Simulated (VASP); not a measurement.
# GaAs: convergence, self-consistent run

GaAs, Imm2 (no. 44), 2 atoms in the cell. PBE; PAW potentials As, Ga_d (PBE set). VASP 6.6.1. The cell is changed on purpose: last atom moved by 0.04 Å along z, cell strained by -1.0% along z.

Wanted: stress within 0.2 GPa.

What the run is for: stress; Accuracy asked: standard.

POSCAR:
```
GaAs
1.0
    0.0000000000      2.8268500000      2.7985815000
    2.8268500000      0.0000000000      2.7985815000
    2.8268500000      2.8268500000      0.0000000000
As Ga
1 1
Direct
    0.7500000000      0.7500000000      0.7500000000
    0.0070750100      0.0070750100     -0.0070750100
```

The series start from Plane-wave cutoff (eV): 370; k-point mesh: 7 × 7 × 7; Precision mode (PREC): Accurate; Electronic threshold (eV): 1e-6; Bands in all (NBANDS): 19; Aspherical gradient terms in the spheres (LASPH): yes; Electronic algorithm: ALGO=Normal; Density mixing: defaults; Support grid and gradient cutoff: ADDGRID=False GGA_COMPAT=False. Each series keeps the choices made before it, and each single choice may use up half of a tolerance.

## Plane-wave cutoff (eV)

| Plane-wave cutoff (eV) | Stress, largest deviation (GPa) | SCF iterations | Time (s) |
|---|---|---|---|
| 230 | 8.46 | 12 | 9.5 |
| 280 | 0.52 | 12 | 10 |
| 330 | 0.03 | 12 | 10 |
| 370 | 0.18 | 12 | 20 |
| 430 | 0.12 | 12 | 21 |
| 500 | 0.01 | 12 | 28 |
| 600 (reference) | 0.00 | 12 | 23 |

Chosen: 500, the loosest value from which every tighter one stays within half of the tolerance.

## k-point mesh

| k-point mesh | Stress, largest deviation (GPa) | SCF iterations | Time (s) |
|---|---|---|---|
| 2 × 2 × 2 | 6.11 | 12 | 4.9 |
| 3 × 3 × 3 | 1.25 | 12 | 6.0 |
| 4 × 4 × 4 | 0.29 | 12 | 9.6 |
| 5 × 5 × 5 | 0.03 | 12 | 13 |
| 6 × 6 × 6 | 0.04 | 12 | 20 |
| 7 × 7 × 7 | 0.03 | 12 | 28 |
| 9 × 9 × 9 | 0.02 | 12 | 49 |
| 11 × 11 × 11 | 0.01 | 12 | 83 |
| 13 × 13 × 13 (reference) | 0.00 | 12 | 131 |

Chosen: 5 × 5 × 5.

## Precision mode (PREC)

| Precision mode (PREC) | Stress, largest deviation (GPa) | SCF iterations | Time (s) |
|---|---|---|---|
| Low | 0.06 | 12 | 6.2 |
| SingleN | 0.06 | 12 | 6.4 |
| Normal | 0.00 | 12 | 6.6 |
| Accurate (reference) | 0.00 | 12 | 13 |

Chosen: Low.

## Electronic threshold (eV)

| Electronic threshold (eV) | Stress, largest deviation (GPa) | SCF iterations | Time (s) |
|---|---|---|---|
| 0.001 | 0.65 | 9 | 4.7 |
| 0.0001 | 0.25 | 10 | 5.2 |
| 1e-5 | 0.02 | 12 | 6.1 |
| 1e-6 | 0.02 | 12 | 6.2 |
| 1e-7 | 0.00 | 14 | 7.5 |
| 1e-8 (reference) | 0.00 | 14 | 7.1 |

Chosen: 1e-5.

## Bands in all (NBANDS)

| Bands in all (NBANDS) | Stress, largest deviation (GPa) | SCF iterations | Time (s) |
|---|---|---|---|
| 10 | 0.00 | 12 | 4.1 |
| 11 | 0.00 | 12 | 4.4 |
| 13 | 0.00 | 12 | 4.8 |
| 15 | 0.00 | 12 | 5.4 |
| 19 | 0.00 | 12 | 6.1 |
| 29 (reference) | 0.00 | 12 | 8.5 |

Chosen: 10.

## Aspherical gradient terms in the spheres (LASPH)

| Aspherical gradient terms in the spheres (LASPH) | Stress, largest deviation (GPa) | SCF iterations | Time (s) |
|---|---|---|---|
| no | 0.01 | 12 | 2.9 |
| yes (reference) | 0.00 | 12 | 4.1 |

Chosen: no.

## Electronic algorithm

| Electronic algorithm | Stress, largest deviation (GPa) | SCF iterations | Time (s) |
|---|---|---|---|
| ALGO=Normal | 0.00 | 12 | 2.9 |
| ALGO=Fast | 0.09 | 12 | 3.2 |
| ALGO=VeryFast | 1.94 | 87 | 14 |
| ALGO=All ISEARCH=1 | 0.04 | 14 | 3.2 |
| ALGO=All ISEARCH=0 | 0.04 | 14 | 3.2 |
| ALGO=Damped TIME=0.4 | 0.01 | 43 | 6.4 |
| ALGO=Damped TIME=0.1 | 0.02 | 91 | 12 |

Chosen: ALGO=Normal; no other choice that stays within half of the tolerance saves 30 % of the time.

## Density mixing

| Density mixing | Stress, largest deviation (GPa) | SCF iterations | Time (s) |
|---|---|---|---|
| defaults | 0.00 | 12 | 2.9 |
| WC=0 | 0.04 | 12 | 2.9 |
| BMIX=0.0001 | 0.34 | 10 | 2.5 |
| AMIX=0.8 | 0.03 | 11 | 2.8 |
| MAXMIX=-10 | 0.00 | 12 | 2.9 |
| INIMIX=0 | 0.34 | 10 | 2.6 |
| AMIX=0.2 | 0.04 | 13 | 3.1 |

Chosen: defaults.

## Support grid and gradient cutoff

| Support grid and gradient cutoff | Stress, largest deviation (GPa) | SCF iterations | Time (s) |
|---|---|---|---|
| ADDGRID=False GGA_COMPAT=False | 0.00 | 12 | 2.9 |
| ADDGRID=True GGA_COMPAT=False | 0.06 | 12 | 3.0 |
| ADDGRID=False GGA_COMPAT=True | 0.07 | 12 | 2.9 |

Chosen: ADDGRID=False GGA_COMPAT=False.

## All choices together

| Input | Stress, largest deviation (GPa) | Time (s) |
|---|---|---|
| the program's defaults (naive) | 0.17 | 1.4 |
| chosen settings | 0.08 | 2.9 |
| reference settings throughout | 0.00 | 206 |

The tolerance is met.

Values of the reference run: Stress: 4.136, -1.191, 0.000, -1.191, 4.136, 0.000, 0.000, 0.000, 4.647 GPa.

## The input

INCAR:
```
SYSTEM = GaAs
ADDGRID = .False.
ALGO = Normal
EDIFF = 1E-5
EFERMI = MIDGAP
ENCUT = 500
GGA = PE
GGA_COMPAT = .False.
ISIF = 2
ISMEAR = 0
LASPH = .False.
LCHARG = .False.
LREAL = .False.
LWAVE = .False.
NBANDS = 10
NELM = 120
PREC = Low
SIGMA = 0.03
```

KPOINTS:
```
Automatic mesh
0
Gamma
  5 5 5
  0 0 0
```

Commands:
```
cat potpaw_PBE.64/As/POTCAR potpaw_PBE.64/Ga_d/POTCAR > POTCAR
mpirun -np 1 vasp_std > vasp.out
```

The naive input happens to agree within the tolerance here, in 1.4 s.

The chosen input took VASP 6.6.1 2.9 s on 1 core (Intel Xeon Platinum 8488C (Sapphire Rapids)), a shared host.

## An input that fails: tetrahedra on too few k points

VASP's message: IBZKPT: tetrahedron method fails for NKPT<4. NKPT = 1.

k mesh: 7 × 7 × 7 becomes 1 × 1 × 1.

Changed tags against the starting input:
```
- ISMEAR = 0
- NELM = 120
+ ISMEAR = -5
+ NELM = 99
```
